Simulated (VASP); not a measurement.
## Dynamics of ZrO2 at finite temperature

Wanted: temperature and structure of ZrO2 along a short trajectory. The start is a cell from a database of measured crystal structures.

Method: PBE; plane waves and PAW (Zr_sv, O), in VASP 6.6.1.

Report form: the programs' logs are mostly left out.

## 1. The structure

The structure is tetragonal, space group P4_2/nmc (No. 137). The conventional cell has a = 3.596 Å, b = 3.596 Å, c = 5.177 Å, α = 90.00°, β = 90.00°, γ = 90.00°. Nearest to Zr lie 8 O at 2.08 to 2.37 Å. Nearest to O lie 4 Zr at 2.08 to 2.37 Å. Farther neighbours and most contacts between anions are not listed.

As a file:

```xyz
6
Lattice="3.5961 0.0000 0.0000 0.0000 3.5961 0.0000 0.0000 0.0000 5.1770" Properties=species:S:1:pos:R:3 pbc="T T T"
Zr    1.7980    1.7980    2.5885
Zr    0.0000    0.0000    0.0000
O     1.7980    0.0000    4.1261
O     1.7980    0.0000    1.5376
O     0.0000    1.7980    3.6394
O     0.0000    1.7980    1.0509
```

## 2. Relax the host

First cell and atoms are relaxed at a raised cutoff, so that later runs start from this functional's own cell.

INCAR

```
SYSTEM = ZrO2
PREC = Accurate
ENCUT = 520
EDIFF = 1E-06
NELM = 120
ISMEAR = 0
SIGMA = 0.1
LREAL = .FALSE.
ALGO = Normal
GGA = PE
NBANDS = 30
LORBIT = 11
LWAVE = .FALSE.
LCHARG = .FALSE.
KPAR = 4
IBRION = 2
NSW = 40
ISIF = 3
EDIFFG = -0.02
POTIM = 0.4
```

POSCAR

```
ZrO2
1.0
    3.5961000000      0.0000000000      0.0000000000
    0.0000000000      3.5961000000      0.0000000000
    0.0000000000      0.0000000000      5.1770000000
Zr O
2 4
Direct
    0.5000000000      0.5000000000      0.5000000000
    0.0000000000      0.0000000000      0.0000000000
    0.5000000000      0.0000000000      0.7970000000
    0.5000000000      0.0000000000      0.2970000000
    0.0000000000      0.5000000000      0.7030000000
    0.0000000000      0.5000000000      0.2030000000
```

KPOINTS

```
Automatic mesh
0
Gamma
5 5 4
0 0 0
```

Potentials, in the order of the species: Zr_sv and O (PBE family, release 64).

The run is started by

```sh
$ mpirun -np 4 vasp_std
```

Wall time 99 s (4 MPI ranks of AMD EPYC 7R43, shared host); peak memory 0.64 GiB; 6.5 min of CPU time.

The gap is read on the k-mesh alone, so it is an upper bound where the band edges lie off the mesh. The run keeps the 16 symmetry operations of its start, so it cannot find a distortion of lower symmetry.

Step by step:

| step | energy less that of the first step (eV) | largest force (eV/Å) | pressure (GPa) | volume (Å³) |
| --- | --- | --- | --- | --- |
| 1 | 0.0000 | 0.0243 | 5.65 | 66.95 |
| 2 | -0.0055 | 0.2303 | -4.79 | 70.05 |
| 3 | -0.0279 | 0.1350 | -0.06 | 68.56 |
| 4 | -0.0309 | 0.1289 | -0.04 | 68.62 |
| 5 | -0.0365 | 0.1087 | 0.09 | 68.81 |
| 6 | -0.0325 | 0.0513 | 0.59 | 69.19 |
| 7 | -0.0375 | 0.0936 | 0.21 | 68.93 |
| 8 | -0.0396 | 0.0760 | 0.17 | 69.02 |
| 9 | -0.0430 | 0.0175 | -0.11 | 69.30 |
| 10 | -0.0432 | 0.0041 | -0.14 | 69.36 |
| 11 | -0.0432 | 0.0013 | -0.17 | 69.37 |
| 12 | -0.0432 | 0.0044 | 0.03 | 69.30 |

| conventional cell, symmetrised | before | after | change |
| --- | --- | --- | --- |
| a (Å) | 3.596 | 3.622 | +0.7 % |
| b (Å) | 3.596 | 3.622 | +0.7 % |
| c (Å) | 5.177 | 5.282 | +2.0 % |
| volume (Å³/atom) | 11.16 | 11.55 | +3.5 % |

The atoms that moved most (Å, as changes of fractional coordinates times the final cell):

| atom | dx | dy | dz | length |
| --- | --- | --- | --- | --- |
| O4 | 0.000 | 0.000 | 0.051 | 0.051 |
| O6 | 0.000 | 0.000 | -0.051 | 0.051 |
| O5 | 0.000 | 0.000 | -0.051 | 0.051 |
| O3 | 0.000 | 0.000 | 0.051 | 0.051 |

The relaxed structure:

```
Zr O
1.0
     3.62214    0.00000    0.00000
     0.00000    3.62214    0.00000
     0.00000    0.00000    5.28222
Zr O
2 4
Direct
  0.50000 0.50000 0.50000
  0.00000 0.00000 0.00000
  0.50000 0.00000 0.80669
  0.50000 0.00000 0.30669
  0.00000 0.50000 0.69331
  0.00000 0.50000 0.19331
```

A gap read on the k-mesh alone can miss the band edges.

Numbers from this step:

```
electronic cycles                               : 88
electrons                                       : 48
free energy (TOTEN)                             : -57.3364 eV
Fermi energy                                    : 6.621 eV
labelled metallic, from the levels on this mesh : no
gap on the k-mesh                               : 4.030 eV
least direct gap on the k-mesh                  : 4.118 eV
```

The run ended after 12 ionic steps, 0.043 eV below its first step, once forces and stress met EDIFFG = -0.02.

## 3. Molecular dynamics

System of this step: ZrO2. Symmetry: P4_2/nmc, No. 137, tetragonal system. The conventional cell has a = 3.622 Å, b = 3.622 Å, c = 5.282 Å, α = 90.00°, β = 90.00°, γ = 90.00°. Nearest to Zr lie 8 O at 2.08 to 2.43 Å. Nearest to O lie 4 Zr at 2.08 to 2.43 Å. Farther neighbours and most contacts between anions are not listed.

Few k-points, a looser threshold and, at fixed cell, a modest cutoff make many steps affordable, at some cost in the accuracy of forces and more in that of pressure. The electronic smearing is set to the highest ionic temperature of the stage, and to no less than 300 K.

INCAR

```
SYSTEM = ZrO2
PREC = Normal
ENCUT = 340
EDIFF = 1E-04
NELM = 120
ISMEAR = -1
SIGMA = 0.0431
LREAL = Auto
ALGO = VeryFast
GGA = PE
NBANDS = 120
LWAVE = .FALSE.
LCHARG = .FALSE.
NCORE = 4
IBRION = 0
NSW = 200
POTIM = 1
TEBEG = 500
TEEND = 500
ISYM = 0
ISIF = 2
NELMIN = 4
MAXMIX = 40
NBLOCK = 1
RANDOM_SEED = 627128 0 0
NWRITE = 1
MDALGO = 1
ANDERSEN_PROB = 0.1
```

POSCAR

```
ZrO2
1.0
   -3.6221409010      3.6221409010      5.2822240000
    3.6221409010     -3.6221409010      5.2822240000
    3.6221409010      3.6221409010     -5.2822240000
Zr O
8 16
Direct
    0.5000000000      0.5000000000      0.5000000000
    0.0000000000      0.0000000000      0.5000000000
    0.0000000000      0.5000000000      0.0000000000
    0.5000000000      0.0000000000      0.0000000000
    0.0000000000      0.0000000000      0.0000000000
    0.5000000000      0.5000000000      0.0000000000
    0.5000000000      0.0000000000      0.5000000000
    0.0000000000      0.5000000000      0.5000000000
    0.4033459715      0.6533459715      0.2500000000
    0.9033459715      0.1533459715      0.2500000000
    0.9033459716      0.6533459715      0.7500000000
    0.4033459716      0.1533459715      0.7500000000
    0.1533459716      0.4033459715      0.2500000000
    0.6533459716      0.9033459715      0.2500000000
    0.6533459716      0.4033459715      0.7500000000
    0.1533459716      0.9033459715      0.7500000000
    0.5966540284      0.3466540284      0.2500000000
    0.0966540284      0.8466540284      0.2500000000
    0.0966540285      0.3466540284      0.7500000000
    0.5966540285      0.8466540284      0.7500000000
    0.3466540285      0.0966540284      0.2500000000
    0.8466540285      0.5966540284      0.2500000000
    0.8466540285      0.0966540284      0.7500000000
    0.3466540285      0.5966540284      0.7500000000
```

KPOINTS

```
Automatic mesh
0
Gamma
1 1 1
0 0 0
```

The run is started by

```sh
$ mpirun -np 4 vasp_gam
```

The job ended after 6.5 min (4 MPI ranks; peak memory 0.42 GiB).

Rows from the run:

| time (fs) | T (K) | potential (meV/atom) |
| --- | --- | --- |
| 1.0 | 499 | 0.0 |
| 14.0 | 449 | 20.5 |
| 28.0 | 386 | 39.0 |
| 41.0 | 503 | 41.9 |
| 54.0 | 456 | 48.0 |
| 67.0 | 419 | 51.2 |
| 81.0 | 520 | 32.3 |
| 94.0 | 339 | 42.6 |
| 107.0 | 400 | 42.2 |
| 120.0 | 363 | 55.1 |
| 134.0 | 483 | 46.5 |
| 147.0 | 448 | 63.7 |
| 160.0 | 473 | 62.9 |
| 173.0 | 482 | 56.4 |
| 187.0 | 529 | 50.8 |
| 200.0 | 549 | 53.9 |

Mean square displacement at the end: Zr 0.018 Å², O 0.025 Å².

Positions (Å) and forces (eV/Å) at 200.0 fs:

```xyz
24
Lattice="-3.622 3.622 5.282 3.622 -3.622 5.282 3.622 3.622 -5.282" Properties=species:S:1:pos:R:3:forces:R:3 pbc="T T T"
Zr    1.936    1.852    2.555    0.153   -0.614    2.488
Zr    1.672    1.730    7.814    0.621    0.702    1.384
Zr    5.332    1.879   -2.611   -0.657   -0.439   -0.155
Zr   -1.673    1.728    2.672   -1.173    0.945    1.350
Zr    7.166    0.014    0.062    0.528   -0.698   -1.217
Zr    3.602    3.602    0.060   -0.556    1.554   -1.813
Zr    0.017    3.497   -0.021   -0.962    1.507   -1.054
Zr    3.566    0.078    0.025   -0.293    0.077   -0.930
O     1.743    0.061    4.289    1.527   -0.675    0.805
O    -1.931    3.702    4.327    1.201    0.594    0.173
O     1.867    3.716    4.261   -1.128    0.063    0.627
O     1.813    3.589   -0.980    0.186    0.238    0.479
O     1.946    0.042    1.683   -0.004   -0.510   -0.370
O     2.027   -0.047    7.018   -0.528    0.381   -0.844
O     2.114    3.611    1.720   -1.088    2.227   -0.264
O     5.381    0.053    1.682    0.274   -1.276   -0.932
O     0.059    1.756    3.570    0.217    0.602    0.715
O     3.553   -1.644    3.535    0.519    0.107    0.812
O     3.558    1.812   -1.606    0.281   -0.205   -1.004
O     3.708    1.867    3.649   -0.424   -0.272   -0.838
O     0.100    1.828    1.103   -0.198   -0.270   -1.202
O     0.036    1.883    6.202    0.770   -0.854    0.085
O     0.091    5.475    0.888    0.116   -1.076    1.312
O     3.566    1.894    0.964    0.613   -2.091    0.380
```

Numbers from this step:

* electronic cycles: 1060
* electrons: 192
* mean temperature over the second half: 453.4 K
* mean potential energy over the second half: -9.430 eV/atom

Second half of the stage. Table of pair distribution g(r) by r; read off at these points:

| r (Å) | O-O | O-Zr | Zr-Zr |
| --- | --- | --- | --- |
| 0.04 | 0 | 0 | 0 |
| 0.21 | 0 | 0 | 0 |
| 0.47 | 0 | 0 | 0 |
| 0.64 | 0 | 0 | 0 |
| 0.90 | 0 | 0 | 0 |
| 1.07 | 0 | 0 | 0 |
| 1.24 | 0 | 0 | 0 |
| 1.50 | 0 | 0 | 0 |
| 1.67 | 0 | 0 | 0 |
| 1.84 | 0 | 0.209 | 0 |
| 2.10 | 0 | 4.87 | 0 |
| 2.27 | 0 | 1.14 | 0 |
| 2.53 | 2.87 | 2.62 | 0 |
| 2.61 | 3.73 | 1.52 | 0 |
| 2.70 | 3.07 | 0.73 | 0 |
| 2.87 | 1.13 | 0.029 | 0 |
| 3.13 | 1.41 | 0 | 0 |
| 3.21 | 1.62 | 0 | 0 |
| 3.30 | 1.29 | 0 | 0 |
| 3.47 | 0.712 | 0 | 1.57 |
| 3.64 | 1.59 | 0.036 | 10.5 |
| 3.73 | 0.651 | 0.157 | 7.04 |
| 3.90 | 0.082 | 1.43 | 0.498 |
| 4.16 | 1.08 | 2.94 | 0 |
| 4.33 | 1.49 | 2.40 | 0 |
| 4.41 | 1.94 | 2.37 | 0 |
| 4.50 | 1.65 | 1.39 | 0 |
| 4.76 | 0.238 | 0.753 | 0.125 |
| 4.93 | 0.256 | 0.102 | 0.458 |
| 5.10 | 0.98 | 0.027 | 1.72 |
| 5.36 | 0.777 | 1.48 | 1.11 |
| 5.53 | 0.697 | 1.88 | 0.054 |
| 5.79 | 1.82 | 0.899 | 0 |
| 5.96 | 1.53 | 1.09 | 0 |

From every step, with the plain mean of all displacements taken off; figures from the saved frames alone differ a little. Mean square displacement against time:

| time (fs) | Zr (Å²) | O (Å²) |
| --- | --- | --- |
| 5 | 2.0e-4 | 0.0017 |
| 10 | 6.0e-4 | 0.005 |
| 15 | 0.0015 | 0.0068 |
| 20 | 0.0027 | 0.0087 |
| 25 | 0.0035 | 0.0104 |
| 30 | 0.0041 | 0.011 |
| 35 | 0.0055 | 0.0097 |
| 40 | 0.0069 | 0.0097 |
| 45 | 0.0076 | 0.011 |
| 50 | 0.008 | 0.0132 |
| 55 | 0.0086 | 0.0163 |
| 60 | 0.0086 | 0.0191 |
| 65 | 0.0087 | 0.0226 |
| 70 | 0.0092 | 0.0243 |
| 75 | 0.01 | 0.0243 |
| 80 | 0.0111 | 0.0244 |
| 85 | 0.0118 | 0.0248 |
| 90 | 0.013 | 0.0263 |
| 95 | 0.0149 | 0.0257 |
| 100 | 0.0168 | 0.0234 |
| 105 | 0.0189 | 0.0229 |
| 110 | 0.0208 | 0.0251 |
| 115 | 0.0224 | 0.028 |
| 120 | 0.0239 | 0.0322 |
| 125 | 0.0246 | 0.0362 |
| 130 | 0.0251 | 0.0387 |
| 135 | 0.0228 | 0.0382 |
| 140 | 0.0208 | 0.0388 |
| 145 | 0.0182 | 0.0397 |
| 150 | 0.0158 | 0.0386 |
| 155 | 0.0142 | 0.038 |
| 160 | 0.0135 | 0.0369 |
| 165 | 0.0137 | 0.0369 |
| 170 | 0.0138 | 0.0362 |
| 175 | 0.0145 | 0.0377 |
| 180 | 0.016 | 0.0358 |
| 185 | 0.017 | 0.0317 |
| 190 | 0.0175 | 0.0278 |
| 195 | 0.0189 | 0.0249 |

## 4. Results

| Item | Value |
| --- | --- |
| stage 1 (andersen, 500 to 500 K) | mean temperature over the second half 453 K |

What this shows: Over the second half of the last stage the temperature averages 453 K, against a target of 500 K at its end. The stage lasts 199 fs, and over its second half the mean square displacements average 0.019 Å² for Zr and 0.033 Å² for O. In the last stage all atoms vibrate about fixed places. The run is short and the cell small, so averages carry sampling noise and a crystal can overheat past its melting point. The mean temperature lies 9 % under its target: the short run had not settled, so its averages are not those of equilibrium. Pair distances beyond half the cell's width count periodic images.

[Lines on the potential files, build, host, timing and source positions are cut from VASP's logs without a mark.]

[Logs are printed without paths, hosts, clocks, repeated set-up lines and the standing remarks that a program may print on its own settings, such as how far it seeks lower states.]

[Hosts, paths, dates, database ids (printed as entryN), source tags and the programs' standing remarks are cut or masked in the printed files.]

[Runs that stopped without an error message from VASP are left out.]
